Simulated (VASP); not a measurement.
**YF3 (Waimirite-(Y)): NMR shieldings**

Wanted: the shieldings and field gradients at the nuclei of YF3 (Waimirite-(Y)). The cell has space group Pnma. The start is a cell from a database of measured crystal structures.

Calculated with VASP 6.6.1; LDA; plane waves and PAW (Y_sv, F), in the first sound run; inputs show where later runs differ.

**1. The structure**

Symmetry: Pnma, No. 62, orthorhombic system. The conventional cell has a = 6.354 Å, b = 6.854 Å, c = 4.395 Å, α = 90.00°, β = 90.00°, γ = 90.00°. Nearest to Y lie 9 F at 2.28 to 2.54 Å. F has 3 Y at 2.28 to 2.31 Å nearest. Nearest to F lie 3 Y at 2.28 to 2.54 Å. Farther neighbours and most contacts between anions are not listed.

**2. Ground state**

A ground-state run shows first whether the cell has a gap, which the response steps need; its size sets how fine their mesh has to be.

The input, INCAR:

```
SYSTEM = YF3
PREC = Accurate
ENCUT = 520
EDIFF = 1E-07
NELM = 100
ISMEAR = 0
SIGMA = 0.01
LREAL = .FALSE.
ALGO = Normal
GGA = CA
NBANDS = 80
LASPH = .TRUE.
LORBIT = 11
LWAVE = .FALSE.
LCHARG = .FALSE.
KPAR = 4
NCORE = 2
```

The input, POSCAR:

```
YF3
1.0
    6.3537000000      0.0000000000      0.0000000000
    0.0000000000      6.8545000000      0.0000000000
    0.0000000000      0.0000000000      4.3953000000
Y F
4 12
Direct
    0.6327000000      0.7500000000      0.9409000000
    0.8673000000      0.2500000000      0.4409000000
    0.1327000000      0.7500000000      0.5591000000
    0.3673000000      0.2500000000      0.0591000000
    0.1652000000      0.4357000000      0.3755000000
    0.3348000000      0.5643000000      0.8755000000
    0.6652000000      0.0643000000      0.1245000000
    0.8348000000      0.9357000000      0.6245000000
    0.8348000000      0.5643000000      0.6245000000
    0.6652000000      0.4357000000      0.1245000000
    0.3348000000      0.9357000000      0.8755000000
    0.1652000000      0.0643000000      0.3755000000
    0.4773000000      0.7500000000      0.4090000000
    0.0227000000      0.2500000000      0.9090000000
    0.9773000000      0.7500000000      0.0910000000
    0.5227000000      0.2500000000      0.5910000000
```

The input, KPOINTS:

```
Automatic mesh
0
Gamma
3 3 4
0 0 0
```

Potentials, in the order of the species: Y_sv and F (PBE family, release 64).

Run with:

```bash
$ mpirun -np 8 vasp_std
```

The program printed:

```text
[banner, memory and clock lines left out]
running    8 mpi-ranks, on    1 nodes
 distrk:  each k-point on    2 cores,    4 groups
 distr:  one band on    2 cores,    1 groups

 POSCAR found type information on POSCAR Y F
 POSCAR found :  2 types and      16 ions
|                                                                             |
|               ----> ADVICE to this user running VASP <----                  |
|                                                                             |
|     You enforced a specific xc type in the INCAR file but a different       |
|     [... a line on the potential file left out ...]
|     I HOPE YOU KNOW WHAT YOU ARE DOING!                                     |
|                                                                             |

 LDA part: xc-table for (Slater(with rela. corr.)+CA(PZ))
 , standard interpolation
 POSCAR, INCAR and KPOINTS ok, starting setup
 FFT: planning ... GRIDC
 FFT: planning ... GRID_SOFT
 FFT: planning ... GRID
 WAVECAR not read
 entering main loop
       N       E                     dE             d eps       ncg     rms          rms(c)
DAV:   2    -0.605667733272E+02   -0.10607E+04   -0.10239E+04  2264   0.425E+02
DAV:   3    -0.130719425559E+03   -0.70153E+02   -0.69856E+02  2384   0.104E+02
DAV:   4    -0.135604492711E+03   -0.48851E+01   -0.48791E+01  3200   0.179E+01
DAV:   5    -0.135666458788E+03   -0.61966E-01   -0.61954E-01  2280   0.262E+00    0.602E+01
DAV:   6    -0.124809009817E+03    0.10857E+02   -0.40518E+01  2160   0.249E+01    0.519E+01
DAV:   7    -0.124335541360E+03    0.47347E+00   -0.48802E+00  2896   0.707E+00    0.311E+01
DAV:   8    -0.124225526783E+03    0.11001E+00   -0.74343E-01  2240   0.415E+00    0.346E+00
DAV:   9    -0.124207896356E+03    0.17630E-01   -0.26485E-01  2336   0.201E+00    0.114E+00
DAV:  10    -0.124206109439E+03    0.17869E-02   -0.18633E-02  2224   0.628E-01    0.413E-01
DAV:  11    -0.124206635040E+03   -0.52560E-03   -0.38802E-03  2280   0.276E-01    0.186E-01
DAV:  12    -0.124206317530E+03    0.31751E-03   -0.98583E-04  2392   0.145E-01    0.710E-02
DAV:  13    -0.124206250279E+03    0.67251E-04   -0.48997E-04  2264   0.106E-01    0.387E-02
DAV:  14    -0.124206250484E+03   -0.20520E-06   -0.34685E-05  2648   0.276E-02    0.300E-02
DAV:  15    -0.124206249450E+03    0.10343E-05   -0.20529E-05  2208   0.178E-02    0.262E-02
DAV:  16    -0.124206248107E+03    0.13425E-05   -0.74773E-06  2328   0.134E-02    0.357E-03
DAV:  17    -0.124206248146E+03   -0.38546E-07   -0.82466E-07  2072   0.369E-03
   1 F= -.12420625E+03 E0= -.12420625E+03  d E =-.174814E-47
```

Run time: 22 s. Hardware: 8 MPI ranks of Intel Xeon 6975P-C (Granite Rapids), shared host; peak memory 1.9 GiB; 2.3 min of CPU time.

The logs omit lines about the potential files and the build; timing stands in the text.

Parts of OUTCAR (step 2):

```text
ion  position               nearest neighbor table
   1  0.633  0.750  0.941-   8 2.28   9 2.28  13 2.28  15 2.29   6 2.30  11 2.30  10 2.31   7 2.31
                            13 2.54   3 3.59   3 3.59   4 3.85   4 3.85   3 4.18   3 4.18   2 4.34
   2  0.867  0.250  0.441-   7 2.28  10 2.28  14 2.28  16 2.29   5 2.30  12 2.30   8 2.31   9 2.31
                            14 2.54   4 3.59   4 3.59   3 3.85   3 3.85   4 4.18   4 4.18   1 4.34
   3  0.133  0.750  0.559-   6 2.28  11 2.28  15 2.28  13 2.29   9 2.30   8 2.30   5 2.31  12 2.31
                            15 2.54   1 3.59   1 3.59   2 3.85   2 3.85   1 4.18   1 4.18   4 4.34
   4  0.367  0.250  0.059-   5 2.28  12 2.28  16 2.28  14 2.29  10 2.30   7 2.30  11 2.31   6 2.31
                            16 2.54   2 3.59   2 3.59   1 3.85   1 3.85   2 4.18   2 4.18   3 4.34
   5  0.165  0.436  0.376-   4 2.28   2 2.30   3 2.31
   6  0.335  0.564  0.876-   3 2.28   1 2.30   4 2.31
   7  0.665  0.064  0.124-   2 2.28   4 2.30   1 2.31
   8  0.835  0.936  0.624-   1 2.28   3 2.30   2 2.31
   9  0.835  0.564  0.624-   1 2.28   3 2.30   2 2.31
  10  0.665  0.436  0.124-   2 2.28   4 2.30   1 2.31
  11  0.335  0.936  0.876-   3 2.28   1 2.30   4 2.31
  12  0.165  0.064  0.376-   4 2.28   2 2.30   3 2.31
  13  0.477  0.750  0.409-   1 2.28   3 2.29   1 2.54
  14  0.023  0.250  0.909-   2 2.28   4 2.29   2 2.54
  15  0.977  0.750  0.091-   3 2.28   1 2.29   3 2.54
  16  0.523  0.250  0.591-   4 2.28   2 2.29   4 2.54

  LATTYP: Found a simple orthorhombic cell.
 ALAT       =     4.3953000000
 B/A-ratio  =     1.4455668555
 C/A-ratio  =     1.5595067458

 Subroutine GETGRP returns: Found  8 space group operations
 (whereof  2 operations were pure point group operations)

The static configuration has the point symmetry S_2 .
 The point group associated with its full space group is D_2h.

 Found     12 irreducible k-points:

   k-points           NKPTS =     12   k-points in BZ     NKDIM =     12   number of bands    NBANDS=     80

   dimension x,y,z NGX =    48 NGY =   54 NGZ =   36
   dimension x,y,z NGXF=    96 NGYF=  108 NGZF=   72

   ENCUT  =  520.0 eV  38.22 Ry    6.18 a.u.  11.81 12.74  8.17*2*pi/ulx,y,z

   NELECT =     128.0000    total number of electrons

 k-points in reciprocal lattice and weights: Automatic mesh
   0.00000000  0.00000000  0.00000000       0.028
   0.33333333  0.00000000  0.00000000       0.056
   0.00000000  0.33333333  0.00000000       0.056
   0.33333333  0.33333333  0.00000000       0.111
   0.00000000  0.00000000  0.25000000       0.056
   0.33333333  0.00000000  0.25000000       0.111
   0.00000000  0.33333333  0.25000000       0.111
   0.33333333  0.33333333  0.25000000       0.222
   0.00000000  0.00000000  0.50000000       0.028
   0.33333333  0.00000000  0.50000000       0.056
   0.00000000  0.33333333  0.50000000       0.056
   0.33333333  0.33333333  0.50000000       0.111

 average (electrostatic) potential at core
       1 -36.9529       2 -36.9529       3 -36.9529       4 -36.9529       5 -76.6096
       6 -76.6096       7 -76.6096       8 -76.6096       9 -76.6096      10 -76.6096
      11 -76.6096      12 -76.6096      13 -76.3293      14 -76.3293      15 -76.3293
      16 -76.3293

 E-fermi :  -0.6331

 k-point     1 :       0.0000    0.0000    0.0000
  band No.  band energies     occupation
    ...
     60      -1.0736      2.00000
     61      -0.8933      2.00000
     62      -0.8397      2.00000
     63      -0.8273      2.00000
     64      -0.7953      2.00000
     65       6.9184      0.00000
     66       7.3563      0.00000
     67       7.4185      0.00000
     68       7.5214      0.00000
     69       7.6867      0.00000
    ...

 k-point     2 :       0.3333    0.0000    0.0000
  band No.  band energies     occupation
    ...
     60      -0.9641      2.00000
     61      -0.9438      2.00000
     62      -0.8774      2.00000
     63      -0.8596      2.00000
     64      -0.8436      2.00000
     65       7.1540      0.00000
     66       7.3790      0.00000
     67       7.4851      0.00000
     68       7.6423      0.00000
     69       7.6960      0.00000
    ...

 k-point     3 :       0.0000    0.3333    0.0000
  band No.  band energies     occupation
    ...
     60      -1.0245      2.00000
     61      -1.0221      2.00000
     62      -1.0055      2.00000
     63      -0.9192      2.00000
     64      -0.8295      2.00000
     65       7.1351      0.00000
     66       7.2989      0.00000
     67       7.3528      0.00000
     68       7.5007      0.00000
     69       7.5546      0.00000
    ...

  Total       -8.6970474     -7.7947542     -7.7610200      0.0000000      0.0000000      0.0000000
  in kB      -72.7933003    -65.2412087    -64.9588572      0.0000000      0.0000000      0.0000000
  external PRESSURE =     -67.6644554 kB  Pullay stress =       0.0000000 kB

  energy-cutoff  :      520.00
  volume of cell :      191.42
      direct lattice vectors                 reciprocal lattice vectors
     6.353700000  0.000000000  0.000000000     0.157388608  0.000000000  0.000000000
     0.000000000  6.854500000  0.000000000     0.000000000  0.145889562  0.000000000
     0.000000000  0.000000000  4.395300000     0.000000000  0.000000000  0.227515755

 POSITION                                       TOTAL-FORCE (eV/Angst)
 -----------------------------------------------------------------------------------
      4.01999      5.14087      4.13554        -0.065717      0.000000      0.002091
      5.51056      1.71362      1.93789         0.065717      0.000000      0.002091
      0.84314      5.14087      2.45741        -0.065717      0.000000     -0.002091
      2.33371      1.71362      0.25976         0.065717      0.000000     -0.002091
      1.04963      2.98651      1.65044        -0.100743      0.053027      0.030857
      2.12722      3.86799      3.84809         0.100743     -0.053027      0.030857
      4.22648      0.44074      0.54721        -0.100743     -0.053027     -0.030857
      5.30407      6.41376      2.74486         0.100743      0.053027     -0.030857
      5.30407      3.86799      2.74486         0.100743     -0.053027     -0.030857
      4.22648      2.98651      0.54721        -0.100743      0.053027     -0.030857
      2.12722      6.41376      3.84809         0.100743      0.053027      0.030857
      1.04963      0.44074      1.65044        -0.100743     -0.053027      0.030857
      3.03262      5.14087      1.79768        -0.033749      0.000000     -0.017360
      0.14423      1.71362      3.99533         0.033749      0.000000     -0.017360
      6.20947      5.14087      0.39997        -0.033749      0.000000      0.017360
      3.32108      1.71362      2.59762         0.033749      0.000000      0.017360
 -----------------------------------------------------------------------------------
    total drift:                                0.000000      0.000000     -0.000000

  FREE ENERGIE OF THE ION-ELECTRON SYSTEM (eV)
  ---------------------------------------------------
  free  energy   TOTEN  =      -124.2062481459 eV

  energy  without entropy=     -124.2062481459  energy(sigma->0) =     -124.20624815

 total charge
# of ion       s       p       d       f       tot
--------------------------------------------------
    1        2.142   6.403   0.837   0.147   9.529
    2        2.142   6.403   0.837   0.147   9.529
    3        2.142   6.403   0.837   0.147   9.529
    4        2.142   6.403   0.837   0.147   9.529
    5        1.727   4.374   0.000   0.000   6.101
    6        1.727   4.374   0.000   0.000   6.101
    7        1.727   4.374   0.000   0.000   6.101
    8        1.727   4.374   0.000   0.000   6.101
    9        1.727   4.374   0.000   0.000   6.101
   10        1.727   4.374   0.000   0.000   6.101
   11        1.727   4.374   0.000   0.000   6.101
   12        1.727   4.374   0.000   0.000   6.101
   13        1.725   4.357   0.000   0.000   6.082
   14        1.725   4.357   0.000   0.000   6.082
   15        1.725   4.357   0.000   0.000   6.082
   16        1.725   4.357   0.000   0.000   6.082
--------------------------------------------------
tot         29.286  78.030   3.348   0.586 111.251

[... 3 further parts left out ...]
```

The gap is read on the k-mesh alone, so it is an upper bound where the band edges lie off the mesh. The PAW data sets were made with PBE, though LDA sets exist; this is a small mismatch.

A gap read on the k-mesh alone can miss the band edges.

This step gave:

| Item | Value |
| --- | --- |
| free energy (TOTEN) | -124.2062 eV |
| Fermi energy | -0.6331 eV |
| pressure | -6.766 GPa |
| gap on the k-mesh | 7.652 eV |
| least direct gap on the k-mesh | 7.714 eV |

The cell has a gap of 7.65 eV on this mesh and a pressure of -6.8 GPa, which holds the misfit of the given cell and coordinates with this functional, and any error of cutoff, mesh and data sets. Spin-orbit coupling is left out, which can shift or reorder these edges. Forces of up to 0.12 eV/Å remain in these settings, with PBE data sets under LDA.

(Part 1 of 3 ends here.)

[Lines on the potential files, build, host, timing and source positions are cut from VASP's logs without a mark.]

[Logs are printed without paths, hosts, clocks, repeated set-up lines and the standing remarks that a program may print on its own settings, such as how far it seeks lower states.]

[Hosts, paths, dates, database ids (printed as entryN), source tags and the programs' standing remarks are cut or masked in the printed files.]
